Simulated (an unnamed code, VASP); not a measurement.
# AlGa8N9 (Al0.1Ga0.9N, wurtzite) in two plane-wave programs

Aim: how closely do two programs agree when they are given the same cell, functional and k mesh? The cell is invented: As first built, before any earlier steps moved the atoms or strained the cell (in the runner's words): 3x3x2 conventional cells of the GaN type (72 atoms: 36 N, 4 Al, 32 Ga); Ga/Al share their sites, the best of 600 random draws by like-pair counts in two shells; start lattice by linear mixing of the end members' cells; atoms moved at random by 0.02 A. It may not be a known or stable phase. Of the first pair: The structure shown is the start of the unnamed-code relaxation below; VASP solves that cell, so the two are compared at the walk's first step.

Calculated with the unnamed code; plane waves, with VASP 6.6.1 beside it; PBEsol.

## Step 1: The structure

The cell holds 72 atoms: 36 N, 4 Al and 32 Ga. Cell: a = 9.520 Å, b = 9.520 Å, c = 10.295 Å, α = 90.0°, β = 90.0°, γ = 120.0°. It derives from GaN (GaN type, space group 186), repeated 3×3×2. As first built, before any earlier steps moved the atoms or strained the cell (in the runner's words): 3x3x2 conventional cells of the GaN type (72 atoms: 36 N, 4 Al, 32 Ga); Ga/Al share their sites, the best of 600 random draws by like-pair counts in two shells; start lattice by linear mixing of the end members' cells; atoms moved at random by 0.02 A.

Coordinates:

```
N Al Ga
1.0
     9.51990    0.00000    0.00000
    -4.75995    8.24448    0.00000
     0.00000    0.00000   10.29500
N Al Ga
36 4 32
Direct
  0.11116 0.22185 0.18825
  0.22176 0.10956 0.43729
  0.11231 0.22366 0.68412
  0.22074 0.11085 0.93618
  0.11317 0.55618 0.18492
  0.22283 0.44170 0.43768
  0.11206 0.55687 0.68635
  0.22121 0.44504 0.93585
  0.11013 0.89011 0.18342
  0.22317 0.77516 0.43914
  0.10975 0.88755 0.68432
  0.22165 0.77346 0.93552
  0.43995 0.21638 0.18866
  0.55791 0.11158 0.43618
  0.44787 0.22238 0.68776
  0.55531 0.10975 0.93757
  0.44038 0.55563 0.18513
  0.55782 0.44452 0.43834
  0.44404 0.55742 0.68743
  0.55554 0.44534 0.93585
  0.44657 0.88577 0.18752
  0.55853 0.78112 0.43508
  0.44018 0.88736 0.68938
  0.55470 0.77788 0.93689
  0.77724 0.22121 0.18887
  0.88978 0.11624 0.43532
  0.77776 0.22254 0.68693
  0.88921 0.11489 0.93525
  0.77296 0.55862 0.18672
  0.89192 0.44722 0.43979
  0.77516 0.55221 0.68737
  0.89268 0.44797 0.93342
  0.78157 0.89343 0.19162
  0.89256 0.77643 0.43549
  0.77821 0.88971 0.68683
  0.88864 0.77918 0.93731
  0.22450 0.44818 0.75117
  0.44509 0.89432 0.50055
  0.55748 0.77653 0.74758
  0.89030 0.77593 0.74943
  0.11097 0.22391 0.00082
  0.21983 0.10888 0.24834
  0.11758 0.22417 0.49873
  0.22209 0.11062 0.74981
  0.11157 0.55490 0.99732
  0.22484 0.44923 0.25194
  0.11334 0.55632 0.50029
  0.11218 0.89087 0.00090
  0.22130 0.77692 0.24954
  0.11156 0.89013 0.49833
  0.22617 0.78110 0.75038
  0.44741 0.21997 0.99555
  0.55398 0.11080 0.24683
  0.44569 0.21942 0.49519
  0.55774 0.10850 0.74986
  0.44334 0.55154 0.99940
  0.55060 0.44385 0.25014
  0.44312 0.55562 0.49759
  0.55252 0.44528 0.75095
  0.44337 0.88654 0.99809
  0.55558 0.77767 0.24801
  0.77480 0.22306 0.00252
  0.89147 0.11057 0.24796
  0.77452 0.21679 0.49950
  0.88575 0.10907 0.74749
  0.77731 0.55072 0.99967
  0.88524 0.44211 0.25079
  0.77682 0.55361 0.50134
  0.88827 0.44469 0.74994
  0.77644 0.88872 0.99956
  0.88797 0.77593 0.25191
  0.77856 0.88781 0.50173
```

## Step 2: unnamed code: relaxation, PBEsol

The unnamed code runs on its default PAW (the set named soft_2) files.

The two programs are compared at the cell with which this relaxation starts, whose forces are those of its first step.

Contents of input.yaml:

```yaml
crystal:
  lattice:
    - [9.5199, 0.0, 0.0]
    - [-4.75995, 8.24448, 0.0]
    - [0.0, 0.0, 10.295]
  atoms:
    - { symbol: "N", position: [0.11117, 0.22185, 0.18825] }
    - { symbol: "N", position: [0.22176, 0.10957, 0.43729] }
    - { symbol: "N", position: [0.11231, 0.22367, 0.68412] }
    - { symbol: "N", position: [0.22074, 0.11085, 0.93618] }
    - { symbol: "N", position: [0.11317, 0.55618, 0.18492] }
    - { symbol: "N", position: [0.22283, 0.4417, 0.43768] }
    - { symbol: "N", position: [0.11206, 0.55687, 0.68635] }
    - { symbol: "N", position: [0.22121, 0.44504, 0.93585] }
    - { symbol: "N", position: [0.11013, 0.89011, 0.18342] }
    - { symbol: "N", position: [0.22317, 0.77516, 0.43914] }
    - { symbol: "N", position: [0.10975, 0.88755, 0.68432] }
    - { symbol: "N", position: [0.22164, 0.77346, 0.93552] }
    - { symbol: "N", position: [0.43995, 0.21638, 0.18866] }
    - { symbol: "N", position: [0.55791, 0.11158, 0.43618] }
    - { symbol: "N", position: [0.44787, 0.22238, 0.68776] }
    - { symbol: "N", position: [0.55531, 0.10975, 0.93757] }
    - { symbol: "N", position: [0.44038, 0.55563, 0.18513] }
    - { symbol: "N", position: [0.55782, 0.44451, 0.43834] }
    - { symbol: "N", position: [0.44404, 0.55742, 0.68743] }
    - { symbol: "N", position: [0.55554, 0.44534, 0.93585] }
    - { symbol: "N", position: [0.44657, 0.88577, 0.18752] }
    - { symbol: "N", position: [0.55853, 0.78112, 0.43508] }
    - { symbol: "N", position: [0.44018, 0.88736, 0.68938] }
    - { symbol: "N", position: [0.5547, 0.77788, 0.93689] }
    - { symbol: "N", position: [0.77724, 0.22122, 0.18887] }
    - { symbol: "N", position: [0.88977, 0.11623, 0.43532] }
    - { symbol: "N", position: [0.77776, 0.22254, 0.68693] }
    - { symbol: "N", position: [0.88921, 0.11489, 0.93525] }
    - { symbol: "N", position: [0.77296, 0.55862, 0.18672] }
    - { symbol: "N", position: [0.89192, 0.44722, 0.43979] }
    - { symbol: "N", position: [0.77515, 0.55221, 0.68737] }
    - { symbol: "N", position: [0.89268, 0.44797, 0.93342] }
    - { symbol: "N", position: [0.78158, 0.89344, 0.19162] }
    - { symbol: "N", position: [0.89256, 0.77644, 0.43549] }
    - { symbol: "N", position: [0.77821, 0.88971, 0.68683] }
    - { symbol: "N", position: [0.88863, 0.77917, 0.93731] }
    - { symbol: Al, position: [0.2245, 0.44818, 0.75117] }
    - { symbol: Al, position: [0.44509, 0.89432, 0.50055] }
    - { symbol: Al, position: [0.55748, 0.77653, 0.74758] }
    - { symbol: Al, position: [0.8903, 0.77593, 0.74943] }
    - { symbol: Ga, position: [0.11097, 0.22391, 0.00082] }
    - { symbol: Ga, position: [0.21983, 0.10888, 0.24834] }
    - { symbol: Ga, position: [0.11758, 0.22417, 0.49873] }
    - { symbol: Ga, position: [0.22209, 0.11062, 0.74981] }
    - { symbol: Ga, position: [0.11157, 0.55491, 0.99732] }
    - { symbol: Ga, position: [0.22484, 0.44923, 0.25194] }
    - { symbol: Ga, position: [0.11334, 0.55632, 0.50029] }
    - { symbol: Ga, position: [0.11218, 0.89088, 0.0009] }
    - { symbol: Ga, position: [0.2213, 0.77692, 0.24954] }
    - { symbol: Ga, position: [0.11155, 0.89013, 0.49833] }
    - { symbol: Ga, position: [0.22617, 0.7811, 0.75038] }
    - { symbol: Ga, position: [0.44741, 0.21996, 0.99555] }
    - { symbol: Ga, position: [0.55398, 0.1108, 0.24683] }
    - { symbol: Ga, position: [0.44569, 0.21942, 0.49519] }
    - { symbol: Ga, position: [0.55774, 0.1085, 0.74986] }
    - { symbol: Ga, position: [0.44334, 0.55155, 0.9994] }
    - { symbol: Ga, position: [0.5506, 0.44385, 0.25014] }
    - { symbol: Ga, position: [0.44312, 0.55562, 0.49759] }
    - { symbol: Ga, position: [0.55252, 0.44528, 0.75095] }
    - { symbol: Ga, position: [0.44337, 0.88655, 0.99809] }
    - { symbol: Ga, position: [0.55558, 0.77767, 0.24801] }
    - { symbol: Ga, position: [0.7748, 0.22306, 0.00252] }
    - { symbol: Ga, position: [0.89147, 0.11057, 0.24796] }
    - { symbol: Ga, position: [0.77453, 0.21679, 0.4995] }
    - { symbol: Ga, position: [0.88575, 0.10907, 0.74749] }
    - { symbol: Ga, position: [0.77731, 0.55072, 0.99967] }
    - { symbol: Ga, position: [0.88524, 0.44211, 0.25079] }
    - { symbol: Ga, position: [0.77682, 0.55361, 0.50134] }
    - { symbol: Ga, position: [0.88828, 0.44469, 0.74994] }
    - { symbol: Ga, position: [0.77644, 0.88872, 0.99956] }
    - { symbol: Ga, position: [0.88797, 0.77592, 0.25191] }
    - { symbol: Ga, position: [0.77856, 0.88781, 0.50173] }
kpoints:
  mp_grid: { grid: [2, 2, 2] }
hamiltonian:
  xc: pbesol
scf:
  occupations: { method: fixed }
output:
  forces: true
  stress: true
relax:
  f_tol: 0.02
  max_steps: 45
  cell: { stress_tol: 0.1 }
```

Command:

```sh
> dft run input.yaml --threads 4 --pin off --max-ram 15360MiB --backend cpu --events-out ev --progress --plain --runs-dir out
```

Numbers of over 12 decimals in the logs are rounded to 6 here.

Log:

```text
The last accepted step is kept in <dir> (removed where the run ends without a failure and the disk answers)
Engine: dft, aarch64-unknown-linux-gnu
Pseudopotentials: kind: paw
Pseudopotential: N, paw, valence charge 5, recommended cutoff 420 eV (normal), N.paw
Pseudopotential: Al, paw, valence charge 3, recommended cutoff 420 eV (normal), Al.paw
Pseudopotential: Ga, paw, valence charge 13, recommended cutoff 420 eV (normal), Ga.paw
Functional definition: PBEsol
  exchange = pbesol_x
  correlation = pbesol_c
Crystal: 72 atoms, lattice volume = 808.020 Å³
Basis set: ecut = 420 eV, 15863 PW (Γ), exchange–correlation on 128×128×144 points (8 copies of the dense FFT grid, shifted against one another)
Bands: 376, of which v1, the nominal top of the filled ones, is band 304 counted from 1 (303 counted from 0)
Symmetry: 1 space group operations
Space group: P1 (ITA 1), of the structure as read, at distance tolerance 9.3e-5 Å
k-points: 8
Non-local potential: N, projectors of the file, l = 0: 2, l = 1: 2, l = 2: 1
Non-local potential: Al, projectors of the file, l = 0: 2, l = 1: 2, l = 2: 1
Non-local potential: Ga, projectors of the file, l = 0: 2, l = 1: 2, l = 2: 3, l = 3: 1
PAW form: soft (Blöchl's): semilocal exchange-correlation on the pseudo side does not see the compensation charge
PAW frozen core: N, regenerated for the run's functional, and the local potential with it (the file was generated under x = pbe(κ = 0.804, μ = 0.219515), c = pbe(β = 0.066725))
PAW frozen core: Al, regenerated for the run's functional, and the local potential with it (the file was generated under x = pbe(κ = 0.804, μ = 0.219515), c = pbe(β = 0.066725))
PAW frozen core: Ga, regenerated for the run's functional, and the local potential with it (the file was generated under x = pbe(κ = 0.804, μ = 0.219515), c = pbe(β = 0.066725))
PAW one-centre angular grid: N, 110 points (default); XC on 64 Gauss nodes
PAW one-centre angular grid: Al, 110 points (default); XC on 64 Gauss nodes
PAW one-centre angular grid: Ga, 590 points (default); XC on 64 Gauss nodes
Initial density: superposition of atomic densities (neutral atoms: chi_scale 0, normalization atom), corrected by the library's trained network
Initial wavefunctions: pseudopotential atomic-orbital guess
Functional: x = pbesol(κ = 0.804, μ = 0.123457), c = pbesol(β = 0.046)
SCF iter   1: F=—  HF=-135553.935054 eV  |F-HF|=—  |Δ(HF+E_count)|=         —  Δρ=1.23e-2  dr2=1.19e0  ethr=1.77e-3  ⟨swp⟩=5.0  Hψ=8682  notcnv=0  defer=550
preconditioner: auto → Resta (q_TF=auto, 2.602 Å⁻¹)  ε∞=4.9  [insulator: Δε(μ)=2.005 eV  Ē_g=16.382 eV  n_scr=236 (ndim 8)  ℏωp=32.2 eV  f_vac=0.003  ε∞_Penn≈4.9]
SCF iter   2: F=—  HF=-135553.595685 eV  |F-HF|=—  |Δ(HF+E_count)|=   3.39e-1  Δρ=1.89e-3  dr2=3.02e-2  ethr=1.95e-4  ⟨swp⟩=2.0  Hψ=4084  notcnv=0  defer=560
SCF iter   3: F=—  HF=-135553.591254 eV  |F-HF|=—  |Δ(HF+E_count)|=   4.43e-3  Δρ=8.74e-4  dr2=5.42e-3  ethr=4.97e-6  ⟨swp⟩=2.0  Hψ=3350  notcnv=0  defer=560
SCF iter   4: F=—  HF=-135553.591258 eV  |F-HF|=—  |Δ(HF+E_count)|=   3.39e-6  Δρ=2.36e-4  dr2=4.57e-4  ethr=8.91e-7  ⟨swp⟩=3.0  Hψ=5008  notcnv=0  defer=560
SCF iter   5: F=—  HF=-135553.591036 eV  |F-HF|=—  |Δ(HF+E_count)|=   2.21e-4  Δρ=1.07e-4  dr2=6.47e-5  ethr=7.51e-8  ⟨swp⟩=2.0  Hψ=4892  notcnv=0  defer=546
SCF iter   6: F=—  HF=-135553.591387 eV  |F-HF|=—  |Δ(HF+E_count)|=   3.51e-4  Δρ=2.82e-5  dr2=6.72e-6  ethr=1.06e-8  ⟨swp⟩=2.0  Hψ=4895  notcnv=0  defer=538
SCF iter   7: F=—  HF=-135553.591387 eV  |F-HF|=—  |Δ(HF+E_count)|=   6.42e-7  Δρ=9.46e-6  dr2=5.98e-7  ethr=1.11e-9  ⟨swp⟩=2.0  Hψ=4902  notcnv=0  defer=538
SCF iter   8: F=-135553.591387 eV  HF=-135553.591387 eV  |F-HF|=4.58e-8  |Δ(HF+E_count)|=   2.24e-7  Δρ=2.85e-6  dr2=6.11e-8  ethr=1.64e-11  ⟨swp⟩=4.0  Hψ=8742  notcnv=0
SCF 1 converged in 8 iterations: F = -135553.591387 eV  dr2 = 6.11e-8
  greatest PAW one-centre occupation: 0.996 electrons in one spin orbital (limit 2), on the Ga atom at site 50 (counted from 0), in its partial waves of l = 2
relax step   1: F+E_penalty+E_count = -135553.59138712 eV  Δ(F+E_penalty+E_count) = +0.000e0 eV  max|allowed force component| = 1.745e0 eV/Å  Δτ_max = 0.0000 Å  P = +1.226 GPa  Ω = 808.020 Å³  (8 SCF iters, dr2 threshold 1.00e-7 eV, accepted)
Crystal: 72 atoms, lattice volume = 810.413 Å³
Initial density: handed on by an earlier stage of this run
Initial wavefunctions: those handed on with the density
iter 1 solved again at ethr=2.16e-5 eV; its pass at ethr=3.10e-3 eV (dr2=1.31e-1 eV) is discarded
SCF iter   1: F=—  HF=-135554.461890 eV  |F-HF|=—  |Δ(HF+E_count)|=         —  Δρ=5.38e-3  dr2=1.38e-1  ethr=2.16e-5  ⟨swp⟩=2.2  Hψ=8046  notcnv=0  defer=560
[...]
atom  31  N     -0.00019007     0.00024991     0.00069484
  atom  32  N     -0.00037295    -0.00005108     0.00023461
  atom  33  N     -0.00017043    -0.00041590     0.00143926
  atom  34  N     -0.00074821    -0.00030055     0.00037284
  atom  35  N      0.00072988    -0.00027673     0.00069537
  atom  36  N     -0.00010380     0.00007555     0.00024659
  atom  37  Al    -0.00187472    -0.00292312    -0.00024814
  atom  38  Al    -0.00031024     0.00026329    -0.00018161
  atom  39  Al    -0.00046736     0.00095262     0.00076640
  atom  40  Al    -0.00027328     0.00008491    -0.00007000
  atom  41  Ga    -0.00009755     0.00043226    -0.00034925
  atom  42  Ga     0.00006656     0.00036336    -0.00107290
  atom  43  Ga     0.00041324     0.00005566    -0.00062472
  atom  44  Ga    -0.00029756     0.00006561    -0.00138745
  atom  45  Ga     0.00041009     0.00021113    -0.00042531
  atom  46  Ga    -0.00032509     0.00013735    -0.00152485
  atom  47  Ga    -0.00018085     0.00004068    -0.00087292
  atom  48  Ga     0.00061025     0.00030042     0.00041733
  atom  49  Ga    -0.00001015     0.00031297    -0.00108855
  atom  50  Ga     0.00032009     0.00058744    -0.00076711
  atom  51  Ga     0.00024313    -0.00013123    -0.00076592
  atom  52  Ga     0.00048012    -0.00034076     0.00005819
  atom  53  Ga    -0.00021016    -0.00009558    -0.00148458
  atom  54  Ga    -0.00014027    -0.00053820    -0.00216400
[...]
atom  65  Ga    -0.00003764    -0.00024465    -0.00140605
  atom  66  Ga     0.00016341    -0.00038015    -0.00038437
  atom  67  Ga     0.00004394    -0.00057094    -0.00132722
  atom  68  Ga     0.00014466    -0.00045546    -0.00134996
  atom  69  Ga     0.00036239    -0.00059187     0.00003643
  atom  70  Ga    -0.00061556    -0.00064998    -0.00090354
  atom  71  Ga     0.00031704    -0.00018052    -0.00182739
  atom  72  Ga     0.00041719    -0.00012826    -0.00034387
  max |Σ_I F_I| component: 3.00e-5 eV/Å
--- Stress (GPa, compression-positive) ---
        0.011676      -0.000422       0.000080
       -0.000423       0.011044      -0.000835
        0.000080      -0.000830       0.044845
  P = ⅓ Tr σ = 0.0225 GPa (0.225 kbar)
--- Relaxed structure (4 steps of the walk, 4 accepted, 1 SCFs on fresh bases) ---
  F+E_penalty+E_count = -135554.72948936 eV   max|allowed force component| = 2.923e-3 eV/Å   (the final SCF, on the basis selected at the relaxed cell)
  cell:  # Å, volume = 811.2945 Å³
    - [9.523085, 0.000521063, 0.000268216]
    - [-4.761091, 8.246854, -8.056304225189493e-6]
    - [0.000290053, 0.000157402, 10.329965]
  atoms:
    - { symbol: N, position: [0.111280, 0.222392, 0.186873] }
    - { symbol: N, position: [0.221927, 0.110781, 0.437839] }
    - { symbol: N, position: [0.113569, 0.226946, 0.689034] }
    - { symbol: N, position: [0.222376, 0.110929, 0.937536] }
    - { symbol: N, position: [0.111563, 0.555713, 0.187097] }
    - { symbol: N, position: [0.222594, 0.444414, 0.437305] }
    - { symbol: N, position: [0.113593, 0.552908, 0.688745] }
    - { symbol: N, position: [0.222314, 0.444344, 0.932539] }
    - { symbol: N, position: [0.111029, 0.888337, 0.187204] }
    - { symbol: N, position: [0.227177, 0.780132, 0.439667] }
    - { symbol: N, position: [0.106417, 0.886241, 0.689058] }
    - { symbol: N, position: [0.222683, 0.777873, 0.936531] }
    - { symbol: N, position: [0.444728, 0.222063, 0.188047] }
    - { symbol: N, position: [0.552982, 0.105759, 0.439208] }
    - { symbol: N, position: [0.444642, 0.222280, 0.687515] }
    - { symbol: N, position: [0.555470, 0.110677, 0.936820] }
    - { symbol: N, position: [0.444619, 0.556045, 0.186288] }
    - { symbol: N, position: [0.555487, 0.444847, 0.438240] }
    - { symbol: N, position: [0.441964, 0.557905, 0.690396] }
    - { symbol: N, position: [0.555576, 0.444280, 0.937464] }
    - { symbol: N, position: [0.444619, 0.888465, 0.186729] }
    - { symbol: N, position: [0.553345, 0.779973, 0.439241] }
    - { symbol: N, position: [0.447016, 0.886280, 0.683941] }
    - { symbol: N, position: [0.555471, 0.777925, 0.931568] }
[...]
- { symbol: N, position: [0.777943, 0.555757, 0.186968] }
    - { symbol: N, position: [0.889161, 0.444623, 0.437925] }
    - { symbol: N, position: [0.780263, 0.560203, 0.689086] }
    - { symbol: N, position: [0.888990, 0.444285, 0.937535] }
    - { symbol: N, position: [0.777251, 0.888226, 0.186344] }
    - { symbol: N, position: [0.888855, 0.777949, 0.437570] }
    - { symbol: N, position: [0.775369, 0.883787, 0.690535] }
    - { symbol: N, position: [0.889069, 0.777754, 0.932620] }
    - { symbol: Al, position: [0.223065, 0.444953, 0.748346] }
    - { symbol: Al, position: [0.444709, 0.888572, 0.499412] }
    - { symbol: Al, position: [0.555304, 0.777466, 0.747140] }
    - { symbol: Al, position: [0.888391, 0.777805, 0.748472] }
    - { symbol: Ga, position: [0.111632, 0.223026, -0.00199091] }
    - { symbol: Ga, position: [0.221982, 0.110831, 0.248929] }
    - { symbol: Ga, position: [0.111360, 0.222429, 0.499946] }
    - { symbol: Ga, position: [0.221618, 0.110860, 0.748957] }
    - { symbol: Ga, position: [0.111862, 0.555309, 0.997958] }
    - { symbol: Ga, position: [0.222619, 0.444514, 0.248838] }
    - { symbol: Ga, position: [0.112013, 0.555955, 0.499791] }
    - { symbol: Ga, position: [0.110466, 0.888122, -0.00194937] }
    - { symbol: Ga, position: [0.222724, 0.777811, 0.249827] }
    - { symbol: Ga, position: [0.111409, 0.888476, 0.499852] }
    - { symbol: Ga, position: [0.223230, 0.777464, 0.747730] }
    - { symbol: Ga, position: [0.444673, 0.221980, 0.999060] }
    - { symbol: Ga, position: [0.555289, 0.110257, 0.249904] }
    - { symbol: Ga, position: [0.444579, 0.221465, 0.498932] }
    - { symbol: Ga, position: [0.555187, 0.109411, 0.748079] }
    - { symbol: Ga, position: [0.444223, 0.556307, 0.996962] }
    - { symbol: Ga, position: [0.555644, 0.444871, 0.248915] }
    - { symbol: Ga, position: [0.444291, 0.556386, 0.500698] }
    - { symbol: Ga, position: [0.555616, 0.445732, 0.748850] }
    - { symbol: Ga, position: [0.444970, 0.888244, 0.998015] }
    - { symbol: Ga, position: [0.555544, 0.777693, 0.249813] }
    - { symbol: Ga, position: [0.777591, 0.221935, -0.000987368] }
    - { symbol: Ga, position: [0.888946, 0.110506, 0.248871] }
    - { symbol: Ga, position: [0.777103, 0.221408, 0.498890] }
    - { symbol: Ga, position: [0.889011, 0.110170, 0.748791] }
    - { symbol: Ga, position: [0.778310, 0.556368, 0.998074] }
    - { symbol: Ga, position: [0.889148, 0.444670, 0.248899] }
    - { symbol: Ga, position: [0.778030, 0.555857, 0.500062] }
    - { symbol: Ga, position: [0.889687, 0.445046, 0.748880] }
    - { symbol: Ga, position: [0.777005, 0.887701, 0.997013] }
    - { symbol: Ga, position: [0.888767, 0.777771, 0.248954] }
    - { symbol: Ga, position: [0.776887, 0.888188, 0.500717] }
```

Wall time 3.4 min (4 threads of Arm Neoverse V2, shared host); peak memory 6.4 GiB.

(Continued in part 2 of 2.)

[Lines on the potential files, build, host, timing and source positions are cut from VASP's logs without a mark.]

[Logs are printed without paths, hosts, clocks, repeated set-up lines and the standing remarks that a program may print on its own settings, such as how far it seeks lower states.]

[Hosts, paths, dates, database ids (printed as entryN), source tags and the programs' standing remarks are cut or masked in the printed files.]

[VASP runs that did not converge can be left out without a line of their own.]
